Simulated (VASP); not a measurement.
# MgPb2N2 (P-3m1) in VASP: reference runs, part 2 of 2

VASP 6.6.1.

### Step 3. Single point, PBE (atoms moved at random, drawn with an rms of 0.05 Å)

INCAR

```
SYSTEM = MgPb2N2
  PREC = Accurate
  ENCUT = 520
  EDIFF = 1E-7
  ISMEAR = -1
  SIGMA = 0.05
  LREAL = .FALSE.
  LASPH = .TRUE.
  NELM = 100
  ALGO = Normal
  ISIF = 2
  LWAVE = .FALSE.
  LCHARG = .FALSE.
  GGA = PE
  NBANDS = 28
```

KPOINTS

```
Automatic mesh
0
G
  9 9 3
  0 0 0
```

POSCAR

```
MgPb2N2
1.0
    3.3917442120      0.0000000000      0.0000000000
   -1.6958721060      2.9373366507      0.0000000000
    0.0000000000      0.0000000000      9.2349600287
Pb Mg N
2 1 2
Direct
    0.3297170000      0.6612980000      0.7165850000
    0.6543210000      0.3283480000      0.2888130000
    0.0008780000      0.0250230000      0.0031260000
    0.3305240000      0.6597270000      0.1345470000
    0.6642770000      0.3308690000      0.8563160000
```

Potentials or basis: VASP PAW PBE potentials, release 64 (Pb_d, Mg, N).

On the command line:

```sh
cat potpaw_PBE.64/Pb_d/POTCAR potpaw_PBE.64/Mg/POTCAR potpaw_PBE.64/N/POTCAR > POTCAR
mpirun -np 1 vasp_std > vasp.out
```

OUTCAR:

```text
SYSTEM = MgPb2N2
   PREC = Accurate
   ENCUT = 520
   EDIFF = 1E-7
   ISMEAR = -1
   LREAL = .FALSE.
   LASPH = .TRUE.
   NELM = 100
   ISIF = 2
   GGA = PE

 ion  position               nearest neighbor table
   1  0.330  0.661  0.717-   5 2.34   5 2.34   5 2.35   3 3.24   3 3.30   3 3.34
   2  0.654  0.328  0.289-   4 2.39   4 2.43   4 2.44   3 3.26   3 3.26   3 3.34
   3  0.001  0.025  0.003-   4 2.22   4 2.32   5 2.32   5 2.38   4 2.38   5 2.45   1 3.24   2 3.26
                             2 3.26   1 3.30   1 3.34   2 3.34
   4  0.331  0.660  0.135-   3 2.22   3 2.32   3 2.38   2 2.39   2 2.43   2 2.44
   5  0.664  0.331  0.856-   3 2.32   1 2.34   1 2.34   1 2.35   3 2.38   3 2.45

  LATTYP: Found a hexagonal cell.
 ALAT       =     3.3917442120
 C/A-ratio  =     2.7227760855

  Lattice vectors:

 A1 = (   3.3917442120,   0.0000000000,   0.0000000000)
 A2 = (  -1.6958721060,   2.9373366507,   0.0000000000)
 A3 = (   0.0000000000,   0.0000000000,   9.2349600287)

Analysis of symmetry for initial positions (statically):
=====================================================================
 Subroutine PRICEL returns:
 Original cell was already a primitive cell.

 Routine SETGRP: Setting up the symmetry group for a
 hexagonal supercell.

 Subroutine GETGRP returns: Found  1 space group operations
 (whereof  1 operations were pure point group operations)
 out of a pool of 24 trial point group operations.

The static configuration has the point symmetry C_1 .

Analysis of symmetry for dynamics (positions and initial velocities):
=====================================================================
 Subroutine PRICEL returns:
 Original cell was already a primitive cell.

 Routine SETGRP: Setting up the symmetry group for a
 hexagonal supercell.

 Subroutine GETGRP returns: Found  1 space group operations
 (whereof  1 operations were pure point group operations)
 out of a pool of 24 trial point group operations.

The dynamic configuration has the point symmetry C_1 .

 Subroutine INISYM returns: Found  1 space group operations
 (whereof  1 operations are pure point group operations),
 and found     1 'primitive' translations

----------------------------------------------------------------------------------------

                                     Primitive cell

  volume of cell :      92.0051

  direct lattice vectors                    reciprocal lattice vectors
     3.391744212  0.000000000  0.000000000     0.294833554  0.170222232  0.000000000
    -1.695872106  2.937336651  0.000000000     0.000000000  0.340444463  0.000000000
     0.000000000  0.000000000  9.234960029     0.000000000  0.000000000  0.108284172

  length of vectors
     3.391744212  3.391744212  9.234960029     0.340444463  0.340444463  0.108284172

  position of ions in fractional coordinates (direct lattice)
     0.329717000  0.661298000  0.716585000
     0.654321000  0.328348000  0.288813000
     0.000878000  0.025023000  0.003126000
     0.330524000  0.659727000  0.134547000
     0.664277000  0.330869000  0.856316000

  ion indices of the primitive-cell ions
   primitive index   ion index
                 1           1
                 2           2
                 3           3
                 4           4
                 5           5

[... 32 lines left out ...]
  0.222222 -0.000000  0.000000      2.000000
  0.000000  0.222222  0.000000      2.000000
[... 16 lines left out ...]
  0.333333  0.111111  0.000000      2.000000
 -0.111111  0.444444  0.000000      2.000000
 [... further k-points ...]
   k-points           NKPTS =    122   k-points in BZ     NKDIM =    122   number of bands    NBANDS=     28
   number of dos      NEDOS =    301   number of ions     NIONS =      5
   total plane-waves  NPLWV =  54880
   dimension x,y,z NGX =    28 NGY =   28 NGZ =   70
   dimension x,y,z NGXF=    56 NGYF=   56 NGZF=  140
   ions per type =               2   1   2
   NGX,Y,Z   is equivalent  to a cutoff of  13.72, 13.72, 12.60 a.u.
   NGXF,Y,Z  is equivalent  to a cutoff of  27.45, 27.45, 25.20 a.u.
 SYSTEM =  MgPb2N2
   PREC   = accura    normal or accurate (medium, high low for compatibility)
   ISTART =      0    job   : 0-new  1-cont  2-samecut
   ICHARG =      2    charge: 1-file 2-atom 10-const
   ISPIN  =      1    spin polarized calculation?
   LNONCOLLINEAR =      F non collinear calculations
   LSORBIT =      F    spin-orbit coupling
   LASPH  =      T    aspherical Exc in radial PAW
   ENCUT  =  520.0 eV  38.22 Ry    6.18 a.u.   6.31  6.31 17.17*2*pi/ulx,y,z
   NELM   =    100;   NELMIN=  2; NELMDL= -5     # of ELM steps
   EDIFF  = 0.1E-06   stopping-criterion for ELM
   LREAL  =      F    real-space projection
   EDIFFG = 0.1E-05   stopping-criterion for IOM
   NSW    =      0    number of steps for IOM
   IBRION =     -1    ionic relax: 0-MD 1-quasi-New 2-CG
   NFREE  =      0    steps in history (QN), initial steepest desc. (CG)
   ISIF   =      2    stress and relaxation
   ISYM   =      2    0-nonsym 1-usesym 2-fastsym
   POTIM  = 0.5000    time-step for ionic-motion
   TEBEG  =    0.0;   TEEND  =   0.0 temperature during run
   PSTRESS=    0.0 pullay stress
   NELECT =      40.0000    total number of electrons
   NUPDOWN=      -1.0000    fix difference up-down
   EMIN   =  10.00;   EMAX   =-10.00  energy-range for DOS
   EFERMI =   0.00;   METHOD = LEGACY
   ISMEAR =    -1;   SIGMA  =   0.05  broadening in eV -4-tet -1-fermi 0-gaus
   EFERMI_NEDOS =   21; number of points for ismear=-14 and -15
   IALGO  =     38    algorithm
   IMIX   =      4    mixing-type and parameters
     AMIX     =   0.40;   BMIX     =  1.00
     AMIX_MAG =   1.60;   BMIX_MAG =  1.00
  volume/ion in A,a.u.               =      18.40       124.18
  Fermi-wavevector in a.u.,A,eV,Ry     =   1.240198  2.343634 20.926986  1.538090
  Thomas-Fermi vector in A             =   2.374649
   LORBIT       =      0    0 simple, 1 ext, 2 COOP (PROOUT), +10 PAW based schemes
   GGA     = PE    functional components
   LHFCALC =     F    Hartree Fock is set to
   AEXX    =    0.0000 exact exchange contribution
   IVDW    =     0    specifies the selected vdW correction
   LEPSILON=     F    determine dielectric tensor
   LRPA    =     F    only Hartree local field effects (RPA)
 non-spin polarized calculation
  energy-cutoff  :      520.00
  volume of cell :       92.01
 maximum number of plane-waves:      2495
 NGX is ok and might be reduce to    28
   NGX = 13   NGY = 13   NGZ = 35

 number of electron      39.9999999 magnetization

 Free energy of the ion-electron system (eV)
  ---------------------------------------------------
  ext. energy  EPLUGINS =         0.00000000
  ---------------------------------------------------
  free energy    TOTEN  =       -24.98790635 eV

  energy without entropy =      -24.98782807  energy(sigma->0) =      -24.98786721

 E-fermi :   6.0511     XC(G=0): -10.0896

 val. band max:        5.7315432065   @ k =   0.1111  -0.0000   0.0000
 cond. band min:       6.3567746727   @ k =   0.4444  -0.0000   0.3333
 fundamental gap:      0.6252314661
 Fermi energy:         6.0510919551

 k-point     1 :       0.0000    0.0000    0.0000
  band No.  band energies     occupation
      1     -11.0293      2.00000
      2     -11.0282      2.00000
      3     -10.9898      2.00000
      4     -10.7446      2.00000
      5     -10.7412      2.00000
      6     -10.6992      2.00000
[... 733 lines left out ...]
     27      12.9346      0.00000
     28      13.9058      0.00000

 [... further k-points ...]

------------------------ aborting loop because EDIFF is reached ----------------------------------------

  FORCE on cell =-STRESS in cart. coord.  units (eV):
  Direction    XX          YY          ZZ          XY          YZ          ZX
  --------------------------------------------------------------------------------------
  -------------------------------------------------------------------------------------
  Total        0.0744430      0.1662684      0.2820027      0.0044412      0.0465660      0.1460019
  in kB        1.2963504      2.8953992      4.9107966      0.0773384      0.8109010      2.5424777
  external PRESSURE =       3.0341821 kB  Pullay stress =       0.0000000 kB

 VOLUME and BASIS-vectors are now :
 -----------------------------------------------------------------------------
  energy-cutoff  :      520.00
  volume of cell :       92.01
      direct lattice vectors                 reciprocal lattice vectors
     3.391744212  0.000000000  0.000000000     0.294833554  0.170222232  0.000000000
    -1.695872106  2.937336651  0.000000000     0.000000000  0.340444463  0.000000000
     0.000000000  0.000000000  9.234960029     0.000000000  0.000000000  0.108284172

 POSITION                                       TOTAL-FORCE (eV/Angst)
 -----------------------------------------------------------------------------------
     -0.00316      1.94245      6.61763        -0.016668      0.075482     -0.593156
      1.66245      0.96447      2.66718         0.085065      0.018250     -0.330514
     -0.03946      0.07350      0.02887         0.050051     -0.193573     -0.173032
      0.00224      1.93784      1.24254        -0.107189      0.130899      0.432751
      1.69195      0.97187      7.90804        -0.011260     -0.031059      0.663950
 -----------------------------------------------------------------------------------
    total drift:                                0.000026     -0.000045     -0.000449

  FREE ENERGIE OF THE ION-ELECTRON SYSTEM (eV)
  ---------------------------------------------------
  free  energy   TOTEN  =       -24.9879063531 eV

  energy  without entropy=      -24.9878280695  energy(sigma->0) =      -24.98786721
```

OSZICAR:

```text
N       E                     dE             d eps       ncg     rms          rms(c)
DAV:   1     0.441685076779E+03    0.44169E+03   -0.19528E+04  6848   0.161E+03
DAV:   2     0.292358761907E+02   -0.41245E+03   -0.39745E+03  6988   0.428E+02
DAV:   3    -0.277369945948E+02   -0.56973E+02   -0.55277E+02  9080   0.172E+02
DAV:   4    -0.306062484471E+02   -0.28693E+01   -0.28530E+01  8460   0.395E+01
DAV:   5    -0.306978887142E+02   -0.91640E-01   -0.91573E-01  8704   0.774E+00    0.126E+01
DAV:   6    -0.252720914304E+02    0.54258E+01   -0.35967E+01 11728   0.521E+01    0.585E+00
DAV:   7    -0.250286251696E+02    0.24347E+00   -0.58147E+00  7720   0.131E+01    0.332E+00
DAV:   8    -0.250238167678E+02    0.48084E-02   -0.46400E-01  8628   0.380E+00    0.202E+00
DAV:   9    -0.249921543235E+02    0.31662E-01   -0.99697E-02  9892   0.229E+00    0.628E-01
DAV:  10    -0.249879179152E+02    0.42364E-02   -0.43463E-02 10924   0.141E+00    0.191E-01
DAV:  11    -0.249879479983E+02   -0.30083E-04   -0.40550E-03  7748   0.379E-01    0.173E-01
DAV:  12    -0.249879480019E+02   -0.36225E-08   -0.89650E-04  7924   0.165E-01    0.726E-02
DAV:  13    -0.249879059824E+02    0.42019E-04   -0.25316E-04 10640   0.102E-01    0.246E-02
DAV:  14    -0.249879109993E+02   -0.50168E-05   -0.29851E-05  8784   0.375E-02    0.151E-02
DAV:  15    -0.249879063340E+02    0.46653E-05   -0.23831E-05 11068   0.291E-02    0.232E-03
DAV:  16    -0.249879066803E+02   -0.34636E-06   -0.28050E-06  7896   0.110E-02    0.250E-03
DAV:  17    -0.249879064021E+02    0.27827E-06   -0.44667E-07  7324   0.390E-03    0.947E-04
DAV:  18    -0.249879063531E+02    0.48977E-07   -0.57912E-08  4644   0.185E-03
   1 F= -.24987906E+02 E0= -.24987867E+02  d E =-.782836E-04
```

It took 6.6 min on 1 thread of Intel Xeon Platinum 8375C at 2.90GHz (Ice Lake), shared host; peak memory 0.43 GiB.

What came out:

```yaml
Free_energy: -24.9879 eV
Pressure: 0.3 GPa
Largest_force: 0.665 eV/Å
Band_gap_on_the_k_mesh: 0.63 eV, indirect (least direct gap 0.64 eV)
```

Forces in eV/Å, atoms in the order of the input:
```
Pb  -0.017  0.075 -0.593
Pb   0.085  0.018 -0.331
Mg   0.050 -0.194 -0.173
N   -0.107  0.131  0.433
N   -0.011 -0.031  0.664
```

Stress tensor (GPa, compression positive):
```
0.13 0.01 0.25
0.01 0.29 0.08
0.25 0.08 0.49
```

Caveat: spin-orbit coupling is left out, which as a rule narrows the gap of such compounds by several tenths of an eV; an odd mesh through Γ misses points on the zone boundary, where band edges often lie.
